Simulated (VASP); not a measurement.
# MgNi3C (Pm-3m) in VASP: a series of runs

One crystal, MgNi3C, is run at these levels: PBE; tasks: single point.

Program: VASP 6.6.1. These are calculated values, not measurements. Logs are shortened: lines on timing, memory, paths and dates and some standing lists are left out, and cuts for length are marked.

## (1) The crystal as given

The structure is cubic, space group Pm-3m (No. 221). Conventional cell: a = 3.896 Å, b = 3.896 Å, c = 3.896 Å, α = 90.00°, β = 90.00°, γ = 90.00°. Around Mg (site symmetry m-3m) lie 12 Ni at 2.75 Å. Ni (site symmetry 4/mmm) is surrounded by 2 C at 1.95 Å. C (site symmetry m-3m) is surrounded by 6 Ni at 1.95 Å.

## (2) Single point, PBE, collinear spin, typed start

Contents of INCAR:

```
PREC = Accurate ; ENCUT = 520
EDIFF = 1E-7 ; ISMEAR = -1
SIGMA = 0.1 ; LREAL = F
LASPH = T ; NELM = 150
ALGO = Normal ; ISIF = 2
LWAVE = F ; LCHARG = F
ISPIN = 2 ; MAGMOM = 0 1.5 1.5 1.5 0
LORBIT = 11 ; LMAXMIX = 4
GGA = PE ; NBANDS = 30
```

Contents of KPOINTS:

```
regular mesh
0
Gamma
  7 7 7
```

Contents of POSCAR:

```
MgNi3C
1.0
    3.8957776639      0.0000000000      0.0000000000
    0.0000000000      3.8957776639      0.0000000000
    0.0000000000      0.0000000000      3.8957776639
Mg Ni C
1 3 1
Direct
    0.0000000000      0.0000000000      0.0000000000
    0.0000000000      0.5000000000      0.5000000000
    0.5000000000      0.0000000000      0.5000000000
    0.5000000000      0.5000000000      0.0000000000
    0.5000000000      0.5000000000      0.5000000000
```

Potentials or basis: VASP PAW PBE potentials, release 64 (Mg, Ni, C).

Launch:

```bash
$ cat potpaw_PBE.64/Mg/POTCAR potpaw_PBE.64/Ni/POTCAR potpaw_PBE.64/C/POTCAR > POTCAR
$ mpirun -np 1 vasp_std > vasp.out
```

OUTCAR:

```text
PREC = Accurate
   ENCUT = 520
   EDIFF = 1E-7
   ISMEAR = -1
   LREAL = F
   LASPH = T
   NELM = 150
   ISIF = 2
   ISPIN = 2
   LORBIT = 11
   GGA = PE

 ion  position               nearest neighbor table
   1  0.000  0.000  0.000-   2 2.75   3 2.75   4 2.75   2 2.75   3 2.75   2 2.75   4 2.75   2 2.75
                             3 2.75   4 2.75   3 2.75   4 2.75
   2  0.000  0.500  0.500-   5 1.95   5 1.95   4 2.75   1 2.75   1 2.75   4 2.75   1 2.75   3 2.75
                             1 2.75   3 2.75   4 2.75   3 2.75   4 2.75   3 2.75
   3  0.500  0.000  0.500-   5 1.95   5 1.95   4 2.75   1 2.75   1 2.75   4 2.75   2 2.75   4 2.75
                             2 2.75   4 2.75   1 2.75   2 2.75   1 2.75   2 2.75
   4  0.500  0.500  0.000-   5 1.95   5 1.95   3 2.75   1 2.75   2 2.75   3 2.75   2 2.75   1 2.75
                             3 2.75   3 2.75   1 2.75   2 2.75   2 2.75   1 2.75
   5  0.500  0.500  0.500-   2 1.95   3 1.95   4 1.95   4 1.95   3 1.95   2 1.95

  LATTYP: Found a simple cubic cell.
 ALAT       =     3.8957776639

  Lattice vectors:

 A1 = (   3.8957776639,   0.0000000000,   0.0000000000)
 A2 = (   0.0000000000,   3.8957776639,   0.0000000000)
 A3 = (   0.0000000000,   0.0000000000,   3.8957776639)

Analysis of symmetry for initial positions (statically):
=====================================================================
 Subroutine PRICEL returns:
 Original cell was already a primitive cell.

 Routine SETGRP: Setting up the symmetry group for a
 simple cubic supercell.

 Subroutine GETGRP returns: Found 48 space group operations
 (whereof 48 operations were pure point group operations)
 out of a pool of 48 trial point group operations.

The static configuration has the point symmetry O_h .

Analysis of symmetry for dynamics (positions and initial velocities):
=====================================================================
 Subroutine PRICEL returns:
 Original cell was already a primitive cell.

 Routine SETGRP: Setting up the symmetry group for a
 simple cubic supercell.

 Subroutine GETGRP returns: Found 48 space group operations
 (whereof 48 operations were pure point group operations)
 out of a pool of 48 trial point group operations.

The dynamic configuration has the point symmetry O_h .

Analysis of structural, dynamic, and magnetic symmetry:
=====================================================================
 Subroutine PRICEL returns:
 Original cell was already a primitive cell.

 Routine SETGRP: Setting up the symmetry group for a
 simple cubic supercell.

 Subroutine GETGRP returns: Found 48 space group operations
 (whereof 48 operations were pure point group operations)
 out of a pool of 48 trial point group operations.

The overall configuration has the point symmetry O_h .

 Subroutine INISYM returns: Found 48 space group operations
 (whereof 48 operations are pure point group operations),
 and found     1 'primitive' translations

----------------------------------------------------------------------------------------

                                     Primitive cell

  volume of cell :      59.1265

  direct lattice vectors                    reciprocal lattice vectors
     3.895777664  0.000000000  0.000000000     0.256688160  0.000000000  0.000000000
     0.000000000  3.895777664  0.000000000     0.000000000  0.256688160  0.000000000
     0.000000000  0.000000000  3.895777664     0.000000000  0.000000000  0.256688160

  length of vectors
     3.895777664  3.895777664  3.895777664     0.256688160  0.256688160  0.256688160

  position of ions in fractional coordinates (direct lattice)
     0.000000000  0.000000000  0.000000000
     0.000000000  0.500000000  0.500000000
     0.500000000  0.000000000  0.500000000
     0.500000000  0.500000000  0.000000000
     0.500000000  0.500000000  0.500000000

  ion indices of the primitive-cell ions
   primitive index   ion index
                 1           1
                 2           2
                 3           3
                 4           4
                 5           5

----------------------------------------------------------------------------------------

 KPOINTS: regular mesh

Automatic generation of k-mesh.
 Grid dimensions read from file:
 generate k-points for:    7    7    7

 Generating k-lattice:

  Cartesian coordinates                     Fractional coordinates (reciprocal lattice)
     0.036669737  0.000000000  0.000000000     0.142857143  0.000000000  0.000000000
     0.000000000  0.036669737  0.000000000     0.000000000  0.142857143  0.000000000
     0.000000000  0.000000000  0.036669737     0.000000000  0.000000000  0.142857143

  Length of vectors
     0.036669737  0.036669737  0.036669737

  Shift w.r.t. Gamma in fractional coordinates (k-lattice)
     0.000000000  0.000000000  0.000000000

 Subroutine IBZKPT returns following result:
 ===========================================

 Found     20 irreducible k-points:

 Following reciprocal coordinates:
            Coordinates               Weight
  0.000000  0.000000  0.000000      1.000000
  0.142857  0.000000  0.000000      6.000000
  0.285714  0.000000  0.000000      6.000000
  0.428571  0.000000  0.000000      6.000000
  0.142857  0.142857  0.000000     12.000000
  0.285714  0.142857  0.000000     24.000000
[... 12 lines left out ...]
  0.428571  0.428571  0.285714     24.000000
  0.428571  0.428571  0.428571      8.000000
   k-points           NKPTS =     20   k-points in BZ     NKDIM =     20   number of bands    NBANDS=     30
   number of dos      NEDOS =    301   number of ions     NIONS =      5
   total plane-waves  NPLWV =  27000
   dimension x,y,z NGX =    30 NGY =   30 NGZ =   30
   dimension x,y,z NGXF=    60 NGYF=   60 NGZF=   60
   ions per type =               1   3   1
   NGX,Y,Z   is equivalent  to a cutoff of  12.80, 12.80, 12.80 a.u.
   NGXF,Y,Z  is equivalent  to a cutoff of  25.60, 25.60, 25.60 a.u.
 SYSTEM =  unknown system
   PREC   = accura    normal or accurate (medium, high low for compatibility)
   ISTART =      0    job   : 0-new  1-cont  2-samecut
   ICHARG =      2    charge: 1-file 2-atom 10-const
   ISPIN  =      2    spin polarized calculation?
   LNONCOLLINEAR =      F non collinear calculations
   LSORBIT =      F    spin-orbit coupling
   LASPH  =      T    aspherical Exc in radial PAW
   ENCUT  =  520.0 eV  38.22 Ry    6.18 a.u.   7.24  7.24  7.24*2*pi/ulx,y,z
   NELM   =    150;   NELMIN=  2; NELMDL= -5     # of ELM steps
   EDIFF  = 0.1E-06   stopping-criterion for ELM
   LREAL  =      F    real-space projection
   EDIFFG = 0.1E-05   stopping-criterion for IOM
   NSW    =      0    number of steps for IOM
   IBRION =     -1    ionic relax: 0-MD 1-quasi-New 2-CG
   NFREE  =      0    steps in history (QN), initial steepest desc. (CG)
   ISIF   =      2    stress and relaxation
   ISYM   =      2    0-nonsym 1-usesym 2-fastsym
   POTIM  = 0.5000    time-step for ionic-motion
   TEBEG  =    0.0;   TEEND  =   0.0 temperature during run
   PSTRESS=    0.0 pullay stress
   NELECT =      36.0000    total number of electrons
   NUPDOWN=      -1.0000    fix difference up-down
   EMIN   =  10.00;   EMAX   =-10.00  energy-range for DOS
   EFERMI =   0.00;   METHOD = LEGACY
   ISMEAR =    -1;   SIGMA  =   0.10  broadening in eV -4-tet -1-fermi 0-gaus
   EFERMI_NEDOS =   21; number of points for ismear=-14 and -15
   IALGO  =     38    algorithm
   IMIX   =      4    mixing-type and parameters
     AMIX     =   0.40;   BMIX     =  1.00
     AMIX_MAG =   1.60;   BMIX_MAG =  1.00
  volume/ion in A,a.u.               =      11.83        79.80
  Fermi-wavevector in a.u.,A,eV,Ry     =   1.387548  2.622086 26.195172  1.925291
  Thomas-Fermi vector in A             =   2.511759
   LORBIT       =     11    0 simple, 1 ext, 2 COOP (PROOUT), +10 PAW based schemes
   GGA     = PE    functional components
   LHFCALC =     F    Hartree Fock is set to
   AEXX    =    0.0000 exact exchange contribution
   IVDW    =     0    specifies the selected vdW correction
   LEPSILON=     F    determine dielectric tensor
   LRPA    =     F    only Hartree local field effects (RPA)
 spin polarized calculation
  energy-cutoff  :      520.00
  volume of cell :       59.13
 maximum number of plane-waves:      1602
 NGX is ok and might be reduce to    30
   NGX = 15   NGY = 15   NGZ = 15

 number of electron      36.0000045 magnetization      -0.0002590

 number of electron      36.0000045 magnetization       0.0000329

 Free energy of the ion-electron system (eV)
  ---------------------------------------------------
  ext. energy  EPLUGINS =         0.00000000
  ---------------------------------------------------
  free energy    TOTEN  =       -27.81352620 eV

  energy without entropy =      -27.68286665  energy(sigma->0) =      -27.74819643

 E-fermi :   6.9664     XC(G=0): -11.7405

 val. band max:        6.9511908152   @ k =   0.4286   0.1429   0.0000
 cond. band min:       7.0224123709   @ k =   0.4286   0.0000   0.0000
 fundamental gap:      0.0712215556
 Fermi energy:         6.9663623642

 spin component 1

 k-point     1 :       0.0000    0.0000    0.0000
  band No.  band energies     occupation
      1      -6.0118      1.00000
      2       1.0677      1.00000
      3       3.8113      1.00000
      4       3.8113      1.00000
      5       3.8113      1.00000
      6       3.9265      1.00000
[... 22 lines left out ...]
     29      20.0114      0.00000
     30      20.0114      0.00000

 k-point     2 :       0.1429    0.0000    0.0000
  band No.  band energies     occupation
      1      -5.8978      1.00000
      2       1.1135      1.00000
      3       3.0648      1.00000
      4       3.4648      1.00000
      5       3.4648      1.00000
      6       3.9565      1.00000
[... 586 lines left out ...]
 k-point    20 :       0.4286    0.4286    0.4286
  band No.  band energies     occupation
      1      -3.9730      1.00000
      2       0.6277      1.00000
      3       0.6277      1.00000
      4       0.6648      1.00000
      5       3.4386      1.00000
      6       4.5878      1.00000
[... 22 lines left out ...]
     29      22.6293      0.00000
     30      23.4660      0.00000
 Fermi energy:         6.9663623642

 spin component 2

 k-point     1 :       0.0000    0.0000    0.0000
  band No.  band energies     occupation
      1      -6.0118      1.00000
      2       1.0677      1.00000
      3       3.8113      1.00000
      4       3.8113      1.00000
      5       3.8113      1.00000
      6       3.9265      1.00000
[... 22 lines left out ...]
     29      20.0114      0.00000
     30      20.0114      0.00000

 k-point     2 :       0.1429    0.0000    0.0000
  band No.  band energies     occupation
      1      -5.8978      1.00000
      2       1.1135      1.00000
      3       3.0648      1.00000
      4       3.4648      1.00000
      5       3.4648      1.00000
      6       3.9565      1.00000
[... 586 lines left out ...]
 k-point    20 :       0.4286    0.4286    0.4286
  band No.  band energies     occupation
      1      -3.9729      1.00000
      2       0.6277      1.00000
      3       0.6277      1.00000
      4       0.6649      1.00000
      5       3.4386      1.00000
      6       4.5878      1.00000
[... 22 lines left out ...]
     29      22.6293      0.00000
     30      23.4660      0.00000

------------------------ aborting loop because EDIFF is reached ----------------------------------------

  FORCE on cell =-STRESS in cart. coord.  units (eV):
  Direction    XX          YY          ZZ          XY          YZ          ZX
  --------------------------------------------------------------------------------------
  -------------------------------------------------------------------------------------
  Total       -3.2897931     -3.2897931     -3.2897931     -0.0000000      0.0000000      0.0000000
  in kB      -89.1449349    -89.1449349    -89.1449349     -0.0000000      0.0000000      0.0000000
  external PRESSURE =     -89.1449349 kB  Pullay stress =       0.0000000 kB

 VOLUME and BASIS-vectors are now :
 -----------------------------------------------------------------------------
  energy-cutoff  :      520.00
  volume of cell :       59.13
      direct lattice vectors                 reciprocal lattice vectors
     3.895777664  0.000000000  0.000000000     0.256688160  0.000000000  0.000000000
     0.000000000  3.895777664  0.000000000     0.000000000  0.256688160  0.000000000
     0.000000000  0.000000000  3.895777664     0.000000000  0.000000000  0.256688160

 POSITION                                       TOTAL-FORCE (eV/Angst)
 -----------------------------------------------------------------------------------
      0.00000      0.00000      0.00000         0.000000      0.000000      0.000000
      0.00000      1.94789      1.94789         0.000000      0.000000      0.000000
      1.94789      0.00000      1.94789         0.000000      0.000000      0.000000
      1.94789      1.94789      0.00000         0.000000      0.000000      0.000000
      1.94789      1.94789      1.94789         0.000000      0.000000      0.000000
 -----------------------------------------------------------------------------------
    total drift:                                0.000000      0.000000     -0.000000

  FREE ENERGIE OF THE ION-ELECTRON SYSTEM (eV)
  ---------------------------------------------------
  free  energy   TOTEN  =       -27.8135262046 eV

  energy  without entropy=      -27.6828666530  energy(sigma->0) =      -27.74819643

 total charge

# of ion       s       p       d       tot
------------------------------------------
    1        0.184   0.154   0.030   0.368
    2        0.439   0.510   8.412   9.361
    3        0.439   0.510   8.412   9.361
    4        0.439   0.510   8.412   9.361
    5        0.868   1.475   0.000   2.343
--------------------------------------------------
tot          2.369   3.159  25.266  30.794

 magnetization (x)

# of ion       s       p       d       tot
------------------------------------------
    1        0.000   0.000   0.000   0.000
    2       -0.000   0.000   0.000   0.000
    3       -0.000   0.000   0.000   0.000
    4       -0.000   0.000   0.000   0.000
    5        0.000   0.000   0.000   0.000
--------------------------------------------------
tot          0.000   0.000   0.000   0.000
```

It took 45 s on 1 thread of Intel Xeon Platinum 8559C (Emerald Rapids), shared host; peak memory 0.21 GiB.

Results:

```yaml
Free_energy: -27.8135 eV
Pressure: -8.9 GPa
Band_gap_on_the_k_mesh: none (metal or under the smearing width)
Net_moment: 0.00 μB per cell
Valence_electrons_inside_the_program's_atomic_spheres: Mg 0.37; Ni 9.36; C 2.34
```

Levels at points of the mesh, in eV from the Fermi level:
Spin up:
```tsv
k point	band 15	band 16	band 17	band 18	band 19	band 20	band 21	band 22
(0.00, 0.00, 0.00)	-1.28	-0.73	-0.73	-0.73	-0.47	2.77	4.72	4.72
```
Spin down:
```csv
k point,band 15,band 16,band 17,band 18,band 19,band 20,band 21,band 22
"(0.00, 0.00, 0.00)",-1.28,-0.73,-0.73,-0.73,-0.47,2.77,4.72,4.72
```

Caveat: the starting moments collapsed, and a magnetic state may lie lower.

(Part 1 of 2 ends here.)
